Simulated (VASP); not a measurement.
# TaO2 (P4_2/mnm) in VASP: further runs

Runs on TaO2. Level: PBEsol. Tasks: single point, relaxation of cell and atoms.

Program: VASP 6.6.1. These are calculated values, not measurements. Logs are shortened: lines on timing, memory, paths and dates and some standing lists are left out, and cuts for length are marked.

### 1 The cell of the first run

It takes space group P4_2/mnm (No. 136, tetragonal). Conventional cell: a = 4.951 Å, b = 4.951 Å, c = 2.851 Å, α = 90.00°, β = 90.00°, γ = 90.00°. Within 2.7 Å of Ta (site symmetry mmm) lie 6 O at 2.01 to 2.07 Å. Within 2.7 Å of O (site symmetry m2m) lie 3 Ta at 2.01 to 2.07 Å.

### 2 Single point, PBEsol

The input, INCAR:

```
  PREC = Accurate
  ENCUT = 600
  EDIFF = 1E-6
  ISMEAR = 0
  SIGMA = 0.1
  LREAL = F
  LASPH = T
  NELM = 120
  ALGO = Normal
  ISIF = 2
  LWAVE = F
  LCHARG = F
  GGA = PS
  NBANDS = 32
  GGA_COMPAT = F
```

The input, KPOINTS:

```
regular mesh
0
Gamma
  8 8 12
```

The input, POSCAR:

```
TaO2
1.0
    4.9508763151      0.0000000000      0.0000000000
    0.0000000000      4.9508763151      0.0000000000
    0.0000000000      0.0000000000      2.8508739376
Ta O
2 4
Direct
    0.0000000000      0.0000000000      0.5000000000
    0.5000000000      0.5000000000      0.0000000000
    0.7134344484      0.2865655516      0.5000000000
    0.2865655516      0.7134344484      0.5000000000
    0.2134344484      0.2134344484      0.0000000000
    0.7865655516      0.7865655516      0.0000000000
```

Potentials or basis: VASP PAW PBE potentials, release 64 (Ta_pv, O).

Started as:

```console
> cat potpaw_PBE.64/Ta_pv/POTCAR potpaw_PBE.64/O/POTCAR > POTCAR
> mpirun -np 1 vasp_std > vasp.out
```

OUTCAR:

```text
PREC = Accurate
   ENCUT = 600
   EDIFF = 1E-6
   ISMEAR = 0
   LREAL = F
   LASPH = T
   NELM = 120
   ISIF = 2
   GGA = PS

 ion  position               nearest neighbor table
   1  0.000  0.000  0.500-   3 2.01   4 2.01   5 2.07   6 2.07   5 2.07   6 2.07
   2  0.500  0.500  0.000-   5 2.01   6 2.01   3 2.07   4 2.07   3 2.07   4 2.07
   3  0.713  0.287  0.500-   1 2.01   2 2.07   2 2.07
   4  0.287  0.713  0.500-   1 2.01   2 2.07   2 2.07
   5  0.213  0.213  0.000-   2 2.01   1 2.07   1 2.07
   6  0.787  0.787  0.000-   2 2.01   1 2.07   1 2.07

  LATTYP: Found a simple tetragonal cell.
 ALAT       =     4.9508763151
 C/A-ratio  =     0.5758321873

  Lattice vectors:

 A1 = (   4.9508763151,   0.0000000000,   0.0000000000)
 A2 = (   0.0000000000,   4.9508763151,   0.0000000000)
 A3 = (   0.0000000000,   0.0000000000,   2.8508739376)

Analysis of symmetry for initial positions (statically):
=====================================================================
 Subroutine PRICEL returns:
 Original cell was already a primitive cell.

 Routine SETGRP: Setting up the symmetry group for a
 simple tetragonal supercell.

 Subroutine GETGRP returns: Found 16 space group operations
 (whereof  8 operations were pure point group operations)
 out of a pool of 16 trial point group operations.

The static configuration has the point symmetry D_2h.
 The point group associated with its full space group is D_4h.

Analysis of symmetry for dynamics (positions and initial velocities):
=====================================================================
 Subroutine PRICEL returns:
 Original cell was already a primitive cell.

 Routine SETGRP: Setting up the symmetry group for a
 simple tetragonal supercell.

 Subroutine GETGRP returns: Found 16 space group operations
 (whereof  8 operations were pure point group operations)
 out of a pool of 16 trial point group operations.

The dynamic configuration has the point symmetry D_2h.
 The point group associated with its full space group is D_4h.

 Subroutine INISYM returns: Found 16 space group operations
 (whereof  8 operations are pure point group operations),
 and found     1 'primitive' translations

----------------------------------------------------------------------------------------

                                     Primitive cell

  volume of cell :      69.8783

  direct lattice vectors                    reciprocal lattice vectors
     4.950876315  0.000000000  0.000000000     0.201984444  0.000000000  0.000000000
     0.000000000  4.950876315  0.000000000     0.000000000  0.201984444  0.000000000
     0.000000000  0.000000000  2.850873938     0.000000000  0.000000000  0.350769631

  length of vectors
     4.950876315  4.950876315  2.850873938     0.201984444  0.201984444  0.350769631

  position of ions in fractional coordinates (direct lattice)
     0.000000000  0.000000000  0.500000000
     0.500000000  0.500000000  0.000000000
     0.713434448  0.286565552  0.500000000
     0.286565552  0.713434448  0.500000000
     0.213434448  0.213434448  0.000000000
     0.786565552  0.786565552  0.000000000

  ion indices of the primitive-cell ions
   primitive index   ion index
                 1           1
                 2           2
                 3           3
                 4           4
                 5           5
                 6           6

----------------------------------------------------------------------------------------

 KPOINTS: regular mesh

Automatic generation of k-mesh.
 Grid dimensions read from file:
 generate k-points for:    8    8   12

 Generating k-lattice:

  Cartesian coordinates                     Fractional coordinates (reciprocal lattice)
     0.025248056  0.000000000  0.000000000     0.125000000  0.000000000  0.000000000
     0.000000000  0.025248056  0.000000000     0.000000000  0.125000000  0.000000000
     0.000000000  0.000000000  0.029230803     0.000000000  0.000000000  0.083333333

  Length of vectors
     0.025248056  0.025248056  0.029230803

  Shift w.r.t. Gamma in fractional coordinates (k-lattice)
     0.000000000  0.000000000  0.000000000

 Subroutine IBZKPT returns following result:
 ===========================================

 Found    105 irreducible k-points:

 Following reciprocal coordinates:
            Coordinates               Weight
  0.000000  0.000000  0.000000      1.000000
  0.125000  0.000000  0.000000      4.000000
  0.250000  0.000000  0.000000      4.000000
  0.375000  0.000000  0.000000      4.000000
  0.500000  0.000000  0.000000      2.000000
  0.125000  0.125000  0.000000      4.000000
[... 16 lines left out ...]
  0.375000  0.125000  0.083333     16.000000
  0.500000  0.125000  0.083333      8.000000
 [... further k-points ...]
   k-points           NKPTS =    105   k-points in BZ     NKDIM =    105   number of bands    NBANDS=     32
   number of dos      NEDOS =    301   number of ions     NIONS =      6
   total plane-waves  NPLWV =  38400
   dimension x,y,z NGX =    40 NGY =   40 NGZ =   24
   dimension x,y,z NGXF=    80 NGYF=   80 NGZF=   48
   ions per type =               2   4
   NGX,Y,Z   is equivalent  to a cutoff of  13.43, 13.43, 14.00 a.u.
   NGXF,Y,Z  is equivalent  to a cutoff of  26.86, 26.86, 27.99 a.u.
 SYSTEM =  unknown system
   PREC   = accura    normal or accurate (medium, high low for compatibility)
   ISTART =      0    job   : 0-new  1-cont  2-samecut
   ICHARG =      2    charge: 1-file 2-atom 10-const
   ISPIN  =      1    spin polarized calculation?
   LNONCOLLINEAR =      F non collinear calculations
   LSORBIT =      F    spin-orbit coupling
   LASPH  =      T    aspherical Exc in radial PAW
   ENCUT  =  600.0 eV  44.10 Ry    6.64 a.u.   9.89  9.89  5.69*2*pi/ulx,y,z
   NELM   =    120;   NELMIN=  2; NELMDL= -5     # of ELM steps
   EDIFF  = 0.1E-05   stopping-criterion for ELM
   LREAL  =      F    real-space projection
   EDIFFG = 0.1E-04   stopping-criterion for IOM
   NSW    =      0    number of steps for IOM
   IBRION =     -1    ionic relax: 0-MD 1-quasi-New 2-CG
   NFREE  =      0    steps in history (QN), initial steepest desc. (CG)
   ISIF   =      2    stress and relaxation
   ISYM   =      2    0-nonsym 1-usesym 2-fastsym
   POTIM  = 0.5000    time-step for ionic-motion
   TEBEG  =    0.0;   TEEND  =   0.0 temperature during run
   PSTRESS=    0.0 pullay stress
   NELECT =      46.0000    total number of electrons
   NUPDOWN=      -1.0000    fix difference up-down
   EMIN   =  10.00;   EMAX   =-10.00  energy-range for DOS
   EFERMI =   0.00;   METHOD = LEGACY
   ISMEAR =     0;   SIGMA  =   0.10  broadening in eV -4-tet -1-fermi 0-gaus
   EFERMI_NEDOS =   21; number of points for ismear=-14 and -15
   IALGO  =     38    algorithm
   IMIX   =      4    mixing-type and parameters
     AMIX     =   0.40;   BMIX     =  1.00
     AMIX_MAG =   1.60;   BMIX_MAG =  1.00
  volume/ion in A,a.u.               =      11.65        78.59
  Fermi-wavevector in a.u.,A,eV,Ry     =   1.424120  2.691197 27.594235  2.028119
  Thomas-Fermi vector in A             =   2.544645
   LORBIT       =      0    0 simple, 1 ext, 2 COOP (PROOUT), +10 PAW based schemes
   GGA     = PS    functional components
   LHFCALC =     F    Hartree Fock is set to
   AEXX    =    0.0000 exact exchange contribution
   IVDW    =     0    specifies the selected vdW correction
   LEPSILON=     F    determine dielectric tensor
   LRPA    =     F    only Hartree local field effects (RPA)
 non-spin polarized calculation
 Gauss-broadening in eV      SIGMA  =   0.10
  energy-cutoff  :      600.00
  volume of cell :       69.88
 maximum number of plane-waves:      2368
 NGX is ok and might be reduce to    40
   NGX = 19   NGY = 19   NGZ = 11

 number of electron      45.9999987 magnetization

 Free energy of the ion-electron system (eV)
  ---------------------------------------------------
  ext. energy  EPLUGINS =         0.00000000
  ---------------------------------------------------
  free energy    TOTEN  =       -61.77220681 eV

  energy without entropy =      -61.75588648  energy(sigma->0) =      -61.76404665

 E-fermi :   5.6026     XC(G=0): -11.7261

 val. band max:        5.5990203684   @ k =   0.5000   0.2500   0.4167
 cond. band min:       5.6113418525   @ k =   0.5000   0.1250   0.1667
 fundamental gap:      0.0123214842
 Fermi energy:         5.6025889272

 k-point     1 :       0.0000    0.0000    0.0000
  band No.  band energies     occupation
      1     -30.8425      2.00000
      2     -30.8425      2.00000
      3     -30.5316      2.00000
      4     -30.5316      2.00000
      5     -30.1613      2.00000
      6     -30.1309      2.00000
[... 24 lines left out ...]
     31      11.9312      0.00000
     32      11.9312      0.00000

 k-point     2 :       0.1250    0.0000    0.0000
  band No.  band energies     occupation
      1     -30.8385      2.00000
      2     -30.8382      2.00000
      3     -30.5366      2.00000
      4     -30.5363      2.00000
      5     -30.1601      2.00000
      6     -30.1321      2.00000
[... 24 lines left out ...]
     31      11.8220      0.00000
     32      11.8378      0.00000

 k-point     3 :       0.2500    0.0000    0.0000
  band No.  band energies     occupation
      1     -30.8281      2.00000
      2     -30.8275      2.00000
      3     -30.5491      2.00000
      4     -30.5483      2.00000
      5     -30.1568      2.00000
      6     -30.1354      2.00000
[... 24 lines left out ...]
     31      11.5474      0.00000
     32      11.5924      0.00000

 k-point     4 :       0.3750    0.0000    0.0000
  band No.  band energies     occupation
      1     -30.8166      2.00000
      2     -30.8159      2.00000
      3     -30.5623      2.00000
      4     -30.5616      2.00000
      5     -30.1519      2.00000
      6     -30.1403      2.00000
[... 654 lines left out ...]
     31      11.1468      0.00000
     32      11.7074      0.00000

 k-point    23 :       0.3750    0.1250    0.0833
  band No.  band energies     occupation
      1     -30.8225      2.00000
      2     -30.8055      2.00000
      3     -30.5542      2.00000
      4     -30.5353      2.00000
      5     -30.2209      2.00000
      6     -30.2108      2.00000
[... 24 lines left out ...]
     31      10.9149      0.00000
     32      11.3971      0.00000

 k-point    24 :       0.5000    0.1250    0.0833
  band No.  band energies     occupation
      1     -30.8114      2.00000
      2     -30.8114      2.00000
      3     -30.5479      2.00000
      4     -30.5479      2.00000
      5     -30.2158      2.00000
      6     -30.2158      2.00000
[... 24 lines left out ...]
     31      11.0502      0.00000
     32      11.0502      0.00000

 [... further k-points ...]

------------------------ aborting loop because EDIFF is reached ----------------------------------------

  FORCE on cell =-STRESS in cart. coord.  units (eV):
  Direction    XX          YY          ZZ          XY          YZ          ZX
  --------------------------------------------------------------------------------------
  -------------------------------------------------------------------------------------
  Total        0.2315171      0.2315171      0.3084506     -0.0000000      0.0000000      0.0000000
  in kB        5.3082508      5.3082508      7.0721918     -0.0000000      0.0000000      0.0000000
  external PRESSURE =       5.8962311 kB  Pullay stress =       0.0000000 kB

 VOLUME and BASIS-vectors are now :
 -----------------------------------------------------------------------------
  energy-cutoff  :      600.00
  volume of cell :       69.88
      direct lattice vectors                 reciprocal lattice vectors
     4.950876315  0.000000000  0.000000000     0.201984444  0.000000000  0.000000000
     0.000000000  4.950876315  0.000000000     0.000000000  0.201984444  0.000000000
     0.000000000  0.000000000  2.850873938     0.000000000  0.000000000  0.350769631

 POSITION                                       TOTAL-FORCE (eV/Angst)
 -----------------------------------------------------------------------------------
      0.00000      0.00000      1.42544         0.000000      0.000000      0.000000
      2.47544      2.47544      0.00000         0.000000      0.000000      0.000000
      3.53213      1.41875      1.42544        -0.001111      0.001111      0.000000
      1.41875      3.53213      1.42544         0.001111     -0.001111      0.000000
      1.05669      1.05669      0.00000        -0.001111     -0.001111     -0.000000
      3.89419      3.89419      0.00000         0.001111      0.001111      0.000000
 -----------------------------------------------------------------------------------
    total drift:                               -0.000000      0.000000      0.000000

  FREE ENERGIE OF THE ION-ELECTRON SYSTEM (eV)
  ---------------------------------------------------
  free  energy   TOTEN  =       -61.7722068143 eV

  energy  without entropy=      -61.7558864802  energy(sigma->0) =      -61.76404665
```

Run time: 3.4 min. Hardware: 1 thread of Oxide Virtual Turin-like, shared host; peak memory 0.32 GiB.

What came out:

- Free energy: -61.7722 eV
- Pressure: 0.6 GPa
- Band gap on the k mesh: zero (bands 23 and 24 overlap by 2.76 eV)

Stress tensor (GPa, compression positive):
```
0.53 0.00 0.00
0.00 0.53 0.00
0.00 0.00 0.71
```

Levels at points of the mesh, in eV from the Fermi level:
```tsv
k point	band 19	band 20	band 21	band 22	band 23	band 24	band 25	band 26	band 27	band 28
(0.00, 0.00, 0.00)	-4.02	-4.02	-3.74	-3.23	-1.77	-1.38	0.44	1.74	1.74	2.89
(0.50, 0.00, 0.00)	-4.46	-4.46	-3.96	-3.96	-0.77	-0.77	2.29	2.29	2.55	2.55
(0.50, 0.50, 0.00)	-4.75	-4.75	-4.07	-4.07	-1.61	-1.61	1.80	1.80	2.71	2.71
(0.00, 0.00, 0.50)	-5.52	-5.52	-4.49	-4.49	1.16	1.16	1.58	1.58	4.29	4.29
(0.50, 0.00, 0.50)	-5.10	-5.10	-4.32	-4.32	-0.57	-0.57	2.21	2.21	4.31	4.31
(0.50, 0.50, 0.50)	-4.69	-4.69	-3.91	-3.91	0.67	0.67	1.07	1.07	4.31	4.31
```

Caveat: the PAW data sets were made with another functional, which shifts forces and pressure a little; spin-orbit coupling is left out, which moves the levels of the heavy elements.

(Continued in part 2 of 2.)
